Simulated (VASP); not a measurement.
# Si (Cmcm) in VASP: notebook

The runs below take Si through single point, relaxation of cell and atoms, with PBE.

All numbers are computed with VASP 6.6.1; they aren't measurements. Logs are shortened: lines on timing, memory, paths and dates and some standing lists are left out, and cuts for length are marked.

## 1. The structure

It takes space group Cmcm (No. 63, orthorhombic). Conventional cell: a = 2.345 Å, b = 8.460 Å, c = 3.802 Å, α = 90.00°, β = 90.00°, γ = 90.00°. Si (site symmetry m2m) has 4 Si at 2.35 to 2.56 Å as nearest neighbours.

This isn't the form of Si at room conditions, which is diamond.

## 2. Single point, PBE

Contents of INCAR:

```
SYSTEM = Si
PREC = Accurate
ENCUT = 520
EDIFF = 1E-6
ISMEAR = 0
SIGMA = 0.1
LREAL = .False.
LASPH = .True.
NELM = 100
ALGO = Normal
ISIF = 2
LWAVE = .False.
LCHARG = .False.
GGA = PE
NBANDS = 11
```

Contents of KPOINTS:

```
Automatic mesh
0
Gamma
  4 4 6
  0 0 0
```

Contents of POSCAR:

```
Si
1.0
    1.1725365647     -4.2299588284      0.0000000000
    1.1725365647      4.2299588284      0.0000000000
    0.0000000000      0.0000000000      3.8020228360
Si
2
Direct
    0.8986194932      0.1013805068      0.2500000000
    0.1013805068      0.8986194932      0.7500000000
```

Potentials or basis: VASP PAW PBE potentials, release 64 (Si).

Launch:

```sh
$ cat potpaw_PBE.64/Si/POTCAR > POTCAR
$ mpirun -np 1 vasp_std > vasp.out
```

OUTCAR:

```text
SYSTEM = Si
   PREC = Accurate
   ENCUT = 520
   EDIFF = 1E-6
   ISMEAR = 0
   LREAL = .False.
   LASPH = .True.
   NELM = 100
   ISIF = 2
   GGA = PE

 ion  position               nearest neighbor table
   1  0.899  0.101  0.250-   2 2.56   2 2.56
   2  0.101  0.899  0.750-   1 2.56   1 2.56

  LATTYP: Found a base centered orthorhombic cell.
 ALAT       =     2.3450731294
 B/A-ratio  =     3.6075282902
 C/A-ratio  =     1.6212811397

  Lattice vectors:

 A1 = (   1.1725365647,  -4.2299588284,   0.0000000000)
 A2 = (   1.1725365647,   4.2299588284,   0.0000000000)
 A3 = (   0.0000000000,   0.0000000000,   3.8020228360)

Analysis of symmetry for initial positions (statically):
=====================================================================
 Subroutine PRICEL returns:
 Original cell was already a primitive cell.

 Routine SETGRP: Setting up the symmetry group for a
 base centered orthorhombic supercell.

 Subroutine GETGRP returns: Found  8 space group operations
 (whereof  4 operations were pure point group operations)
 out of a pool of  8 trial point group operations.

The static configuration has the point symmetry C_2h.
 The point group associated with its full space group is D_2h.

Analysis of symmetry for dynamics (positions and initial velocities):
=====================================================================
 Subroutine PRICEL returns:
 Original cell was already a primitive cell.

 Routine SETGRP: Setting up the symmetry group for a
 base centered orthorhombic supercell.

 Subroutine GETGRP returns: Found  8 space group operations
 (whereof  4 operations were pure point group operations)
 out of a pool of  8 trial point group operations.

The dynamic configuration has the point symmetry C_2h.
 The point group associated with its full space group is D_2h.

 Subroutine INISYM returns: Found  8 space group operations
 (whereof  4 operations are pure point group operations),
 and found     1 'primitive' translations

----------------------------------------------------------------------------------------

                                     Primitive cell

  volume of cell :      37.7144

  direct lattice vectors                    reciprocal lattice vectors
     1.172536565 -4.229958828  0.000000000     0.426425934 -0.118204460  0.000000000
     1.172536565  4.229958828  0.000000000     0.426425934  0.118204460  0.000000000
     0.000000000  0.000000000  3.802022836     0.000000000  0.000000000  0.263017884

  length of vectors
[... 93 lines left out ...]
   NELECT =       8.0000    total number of electrons
   NUPDOWN=      -1.0000    fix difference up-down
   EMIN   =  10.00;   EMAX   =-10.00  energy-range for DOS
   EFERMI =   0.00;   METHOD = LEGACY
   ISMEAR =     0;   SIGMA  =   0.10  broadening in eV -4-tet -1-fermi 0-gaus
   EFERMI_NEDOS =   21; number of points for ismear=-14 and -15
   IALGO  =     38    algorithm
   IMIX   =      4    mixing-type and parameters
     AMIX     =   0.40;   BMIX     =  1.00
     AMIX_MAG =   1.60;   BMIX_MAG =  1.00
  volume/ion in A,a.u.               =      18.86       127.25
  Fermi-wavevector in a.u.,A,eV,Ry     =   0.976343  1.845021 12.969694  0.953246
  Thomas-Fermi vector in A             =   2.106954
   LORBIT       =      0    0 simple, 1 ext, 2 COOP (PROOUT), +10 PAW based schemes
   GGA     = PE    functional components
   LHFCALC =     F    Hartree Fock is set to
   AEXX    =    0.0000 exact exchange contribution
   IVDW    =     0    specifies the selected vdW correction
   LEPSILON=     F    determine dielectric tensor
   LRPA    =     F    only Hartree local field effects (RPA)
 non-spin polarized calculation
 Gauss-broadening in eV      SIGMA  =   0.10
  energy-cutoff  :      520.00
  volume of cell :       37.71
 maximum number of plane-waves:      1033
 NGX is ok and might be reduce to    36
   NGX = 17   NGY = 17   NGZ = 15

 number of electron       8.0000000 magnetization

 Free energy of the ion-electron system (eV)
  ---------------------------------------------------
  ext. energy  EPLUGINS =         0.00000000
  ---------------------------------------------------
  free energy    TOTEN  =        -9.88331886 eV

  energy without entropy =       -9.88034537  energy(sigma->0) =       -9.88183212

 E-fermi :   6.7501     XC(G=0):  -9.9136

 val. band max:        6.6029085064   @ k =   0.2500   0.2500   0.0000
 cond. band min:       6.7623947949   @ k =   0.5000   0.2500   0.0000
 fundamental gap:      0.1594862885
 Fermi energy:         6.7500577413

 k-point     1 :       0.0000    0.0000    0.0000
  band No.  band energies     occupation
      1      -5.8326      2.00000
      2       0.3959      2.00000
      3       3.0110      2.00000
      4       3.7039      2.00000
      5       7.6257      0.00000
      6      10.8242      0.00000
      7      12.1407      0.00000
      8      13.2608      0.00000
      9      13.5952      0.00000
     10      19.1626      0.00000
     11      21.1065      0.00000
[... 309 lines left out ...]
 k-point    24 :       0.5000    0.0000    0.5000
  band No.  band energies     occupation
      1       2.7661      2.00000
      2       2.7661      2.00000
      3       3.1731      2.00000
      4       3.1731      2.00000
      5       7.8907      0.00000
      6       7.8907      0.00000
      7       9.8960      0.00000
      8       9.8960      0.00000
      9      14.8915      0.00000
     10      14.8915      0.00000
     11      16.8598      0.00000

 [... further k-points ...]

------------------------ aborting loop because EDIFF is reached ----------------------------------------

  FORCE on cell =-STRESS in cart. coord.  units (eV):
  Direction    XX          YY          ZZ          XY          YZ          ZX
  --------------------------------------------------------------------------------------
  -------------------------------------------------------------------------------------
  Total       -0.0083990     -0.0071746     -0.0167671      0.0000000      0.0000000      0.0000000
  in kB       -0.3568048     -0.3047899     -0.7122957      0.0000000      0.0000000      0.0000000
  external PRESSURE =      -0.4579635 kB  Pullay stress =       0.0000000 kB

 VOLUME and BASIS-vectors are now :
 -----------------------------------------------------------------------------
  energy-cutoff  :      520.00
  volume of cell :       37.71
      direct lattice vectors                 reciprocal lattice vectors
     1.172536565 -4.229958828  0.000000000     0.426425934 -0.118204460  0.000000000
     1.172536565  4.229958828  0.000000000     0.426425934  0.118204460  0.000000000
     0.000000000  0.000000000  3.802022836     0.000000000  0.000000000  0.263017884

 POSITION                                       TOTAL-FORCE (eV/Angst)
 -----------------------------------------------------------------------------------
      1.17254     -3.37229      0.95051         0.000000      0.001345     -0.000000
      1.17254      3.37229      2.85152         0.000000     -0.001345      0.000000
 -----------------------------------------------------------------------------------
    total drift:                                0.000000     -0.000000     -0.000000

  FREE ENERGIE OF THE ION-ELECTRON SYSTEM (eV)
  ---------------------------------------------------
  free  energy   TOTEN  =        -9.8833188610 eV

  energy  without entropy=       -9.8803453732  energy(sigma->0) =       -9.88183212
```

stdout:

```text
POSCAR found type information on POSCAR Si
 POSCAR found :  1 types and       2 ions
 scaLAPACK will be used
 LDA part: xc-table for (Slater+PW92), standard interpolation
 POSCAR, INCAR and KPOINTS ok, starting setup
 FFT: planning ... GRIDC
 FFT: planning ... GRID_SOFT
 FFT: planning ... GRID
 WAVECAR not read
 entering main loop
```

It took 12 s on 1 thread of Intel Xeon Platinum 8259CL at 2.50GHz (Skylake/Cascade Lake), shared host; peak memory 0.17 GiB.

What came out:

```yaml
Free_energy: -9.8833 eV
Pressure: 0.0 GPa
Band_gap_on_the_k_mesh: none (metal or under the smearing width)
```

Caveat: the k mesh is coarse (spacing up to 0.70 Å⁻¹), so the values aren't converged.

[end of part 1 of 2]
